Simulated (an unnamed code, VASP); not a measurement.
# AlRu in two plane-wave programs, part 2 of 2

Aim: how closely do two programs agree when they are given the same cell, functional and k mesh? The structure shown is the end of the unnamed-code relaxation below.

VASP 6.6.1 and the unnamed code.

So far: Starting point; the unnamed code: relaxation, LDA; VASP: single point, LDA, pair 1; Comparison.

### Step 6. VASP: single point, LDA, pair 2

Level of this step: LDA; plane waves and PAW (Al, Ru_pv) (VASP).

The same cell, functional (in two slightly different forms), mesh and smearing now go to VASP, with its own data sets.

INCAR reads:

```
SYSTEM = AlRu
PREC = Accurate
ENCUT = 500
EDIFF = 1E-06
NELM = 120
ISMEAR = 1
SIGMA = 0.2
LREAL = .FALSE.
ALGO = Normal
GGA = CA
NBANDS = 14
LASPH = .TRUE.
LORBIT = 11
LWAVE = .FALSE.
LCHARG = .FALSE.
ISIF = 2
GGA_COMPAT = .FALSE.
KPAR = 2
```

POSCAR reads:

```
AlRu
1.0
    2.9080124727      0.0725196452      0.0725196452
    0.0725196452      2.9080124727      0.0725196452
    0.0725196452      0.0725196452      2.9080124727
Al Ru
1 1
Direct
    0.0000000000      0.0000000000      0.0000000000
    0.5000000000      0.5000000000      0.5000000000
```

KPOINTS reads:

```
Automatic mesh
0
Gamma
16 16 16
0 0 0
```

Potentials, in the order of the species: Al and Ru_pv (LDA family, release 64).

The run is started by

```
$ mpirun -np 2 vasp_std
```

Numbers of over 12 decimals in the logs are rounded to 6 here.

The log of the run:

```text
[... set-up lines as in an earlier step ...]
 entering main loop
       N       E                     dE             d eps       ncg     rms          rms(c)
DAV:   1     0.113058688959E+03    0.11306E+03   -0.93015E+03 12138   0.111E+03
DAV:   2    -0.148332481065E+02   -0.12789E+03   -0.12214E+03 12876   0.320E+02
DAV:   3    -0.167265693930E+02   -0.18933E+01   -0.18843E+01 14268   0.412E+01
DAV:   4    -0.167408129940E+02   -0.14244E-01   -0.14239E-01 14884   0.361E+00
[...]
DAV:  10    -0.160468298345E+02    0.12847E-04   -0.34617E-05 14554   0.716E-02    0.161E-02
DAV:  11    -0.160468284221E+02    0.14123E-05   -0.46015E-06 14802   0.280E-02    0.955E-03
DAV:  12    -0.160468283119E+02    0.11027E-06   -0.25582E-07 10182   0.582E-03
   1 F= -.16046828E+02 E0= -.16046532E+02  d E =-.888800E-03
```

From OUTCAR (step 6):

```text
  Total        2.2171882      2.2171882      2.2171882     -1.0547611     -1.0547611     -1.0547611
  in kB      144.7177688    144.7177688    144.7177688    -68.8451603    -68.8451603    -68.8451603
  external PRESSURE =     144.7177688 kB  Pullay stress =       0.0000000 kB

 POSITION                                       TOTAL-FORCE (eV/Angst)
 -----------------------------------------------------------------------------------
      0.00000      0.00000      0.00000         0.000000     -0.000000     -0.000000
      1.52653      1.52653      1.52653        -0.000000      0.000000      0.000000
 -----------------------------------------------------------------------------------
    total drift:                                0.000000     -0.000000     -0.000000

  FREE ENERGIE OF THE ION-ELECTRON SYSTEM (eV)
  ---------------------------------------------------
  free  energy   TOTEN  =       -16.0468283119 eV

  energy  without entropy=      -16.0459395116  energy(sigma->0) =      -16.04653205

[... 3 further parts left out ...]
[key lines of the parts left out:]
E-fermi :  11.7992
```

The run ends at a pressure of 14.47 GPa.

### Step 7. Side by side

What differs besides the data sets and the points named for the pairs above, as far as they apply: the data sets hold 19 valence electrons in the unnamed code (on its PAW soft_1 files) and 17 in VASP. Total energies have different zeros and are not compared.

The two programs side by side:

```
      quantity  unnamed  VASP  difference
pressure (GPa)   13.67  14.47       -0.80
```

### Step 8. The unnamed code: relaxation, LDA

This run makes the geometry at which the two programs are then compared. The cell compared in this pair holds 25.51 Å³, against 24.55 Å³ for the pair before.

The structure compared here is the end of the unnamed-code relaxation.

input.yaml reads:

```yaml
crystal:
  lattice:
    - [2.9241019783, 0.0, 0.0]
    - [0.0, 2.9241019783, 0.0]
    - [0.0, 0.0, 2.9536383619]
  atoms:
    - { symbol: Al, position: [0.0, 0.0, 0.0] }
    - { symbol: Ru, position: [0.5, 0.5, 0.5] }
kpoints:
  mp_grid: { grid: [16, 16, 16] }
hamiltonian:
  xc: lda
  pseudopotentials: { kind: paw, paw: { folder: soft_1 }, xc_functional: pbe }
scf:
  occupations: { method: methfessel_paxton, width: 0.2 }
output:
  forces: true
  stress: true
  eigenvalues: true
relax:
  adjacent_minimum: "off"
  f_tol: 0.001
  max_steps: 60
  cell: { stress_tol: 0.01, fix: [a, b, gamma] }
```

The run is started by

```
$ dft run input.yaml --threads 4 --pin off --max-ram 10240MiB --backend cpu --events-out ev --progress --plain --runs-dir out
```

The log of the run:

```text
[...]
Crystal: 2 atoms, lattice volume = 25.255 Å³
Basis set: ecut = 420 eV, 469 PW (Γ)
Bands: 14, of which v1, the nominal top of the filled ones, is band 10 counted from 1 (9 counted from 0)
Symmetry: 16 space group operations
[...]
k-points: 405 of 4096
[...]
k-point 404: bands = [... 6 lower, 11.8024, 18.3375, 18.4979, 19.4707, 20.8246, 20.9585, 20.9585, 25.6166]
--- Relaxed structure (5 steps of the walk, 5 accepted, 2 SCFs on fresh bases) ---
[...]
cell:  # Å, volume = 25.5052 Å³
    - [2.9241019783, 0.0, 0.0]
    - [0.0, 2.9241019783, 0.0]
    - [0.0, 0.0, 2.982934]
  atoms:
    - { symbol: Al, position: [0, 0, 0.0] }
    - { symbol: Ru, position: [0.5, 0.5, 0.5] }
[key lines of the parts left out:]
SCF converged after 4 iterations
Free energy (F): -6272.492388 eV
Fermi energy:    16.697946 eV
P = ⅓ Tr σ = 2.4769 GPa (24.769 kbar)
```

Wall time 10 s (4 threads of Arm Neoverse V2, shared host); peak memory 0.43 GiB.

### Step 9. VASP: single point, LDA, pair 3

The same cell, functional (in two slightly different forms), mesh and smearing now go to VASP, with its own data sets.

INCAR is that of step 6.

POSCAR reads:

```
AlRu
1.0
    2.9241019783      0.0000000000      0.0000000000
    0.0000000000      2.9241019783      0.0000000000
    0.0000000000      0.0000000000      2.9829340579
Al Ru
1 1
Direct
    0.0000000000      0.0000000000      0.0000000000
    0.5000000000      0.5000000000      0.5000000000
```

KPOINTS is that of step 6.

The run is started by

```
$ mpirun -np 2 vasp_std
```

The log of the run:

```text
[... set-up lines as in an earlier step ...]
 entering main loop
       N       E                     dE             d eps       ncg     rms          rms(c)
DAV:   1     0.110839881110E+03    0.11084E+03   -0.92817E+03 11826   0.110E+03
DAV:   2    -0.150042728599E+02   -0.12584E+03   -0.12026E+03 12480   0.316E+02
DAV:   3    -0.168612663232E+02   -0.18570E+01   -0.18483E+01 13908   0.406E+01
DAV:   4    -0.168753107514E+02   -0.14044E-01   -0.14041E-01 14298   0.356E+00
[...]
DAV:  10    -0.161735066998E+02    0.16549E-04   -0.37183E-05 13828   0.728E-02    0.158E-02
DAV:  11    -0.161735056190E+02    0.10808E-05   -0.44642E-06 14532   0.259E-02    0.676E-03
DAV:  12    -0.161735055436E+02    0.75394E-07   -0.95144E-08  9852   0.317E-03
   1 F= -.16173506E+02 E0= -.16173055E+02  d E =-.135114E-02
```

OUTCAR, selected parts (step 9):

```text
  Total        0.6969575      0.6969575      0.1012701      0.0000000      0.0000000      0.0000000
  in kB       43.7812571     43.7812571      6.3615553      0.0000000      0.0000000      0.0000000
  external PRESSURE =      31.3080232 kB  Pullay stress =       0.0000000 kB

 POSITION                                       TOTAL-FORCE (eV/Angst)
 -----------------------------------------------------------------------------------
      0.00000      0.00000      0.00000         0.000000      0.000000      0.000000
      1.46205      1.46205      1.49147         0.000000      0.000000      0.000000
 -----------------------------------------------------------------------------------
    total drift:                                0.000000     -0.000000     -0.000000

  FREE ENERGIE OF THE ION-ELECTRON SYSTEM (eV)
  ---------------------------------------------------
  free  energy   TOTEN  =       -16.1735055436 eV

  energy  without entropy=      -16.1721544042  energy(sigma->0) =      -16.17305516

[... 1 part as in an earlier step ...]

[... 2 further parts left out ...]
[key lines of the parts left out:]
E-fermi :  11.2359
```

The run ends at a pressure of 3.13 GPa.

### Step 10. Comparison

What differs besides the data sets and the points named for the pairs above, as far as they apply: the data sets hold 19 valence electrons in the unnamed code (on its PAW soft_1 files) and 17 in VASP. Total energies have different zeros and are not compared.

Compared:

```
      quantity  unnamed  VASP  difference
pressure (GPa)    2.48  3.13       -0.65
```

### Step 11. What came out

```yaml
difference_in_pressure_single_point_lda_pair_1: -0.76 GPa
difference_in_pressure_single_point_lda_pair_2: -0.80 GPa
difference_in_pressure_single_point_lda_pair_3: -0.65 GPa
```

**Reading.** The difference in pressure is -0.80 GPa (single point, LDA, pair 2), within the 1 GPa picked in this series as the mark of a large difference. The data sets hold unlike numbers of valence electrons (19 in the unnamed code and 17 in VASP), so part of the differences may come from the potentials. 5 further pairs of this series are not shown here. Such differences can come from data sets, numerical settings and the points named under the comparisons, not from the functional's error against experiment.

[Lines on the potential files, build, host, timing and source positions are cut from VASP's logs without a mark.]

[Logs are printed without paths, hosts, clocks, repeated set-up lines and the standing remarks that a program may print on its own settings, such as how far it seeks lower states.]

[Hosts, paths, dates, database ids (printed as entryN), source tags and the programs' standing remarks are cut or masked in the printed files.]

[VASP runs that did not converge can be left out without a line of their own.]
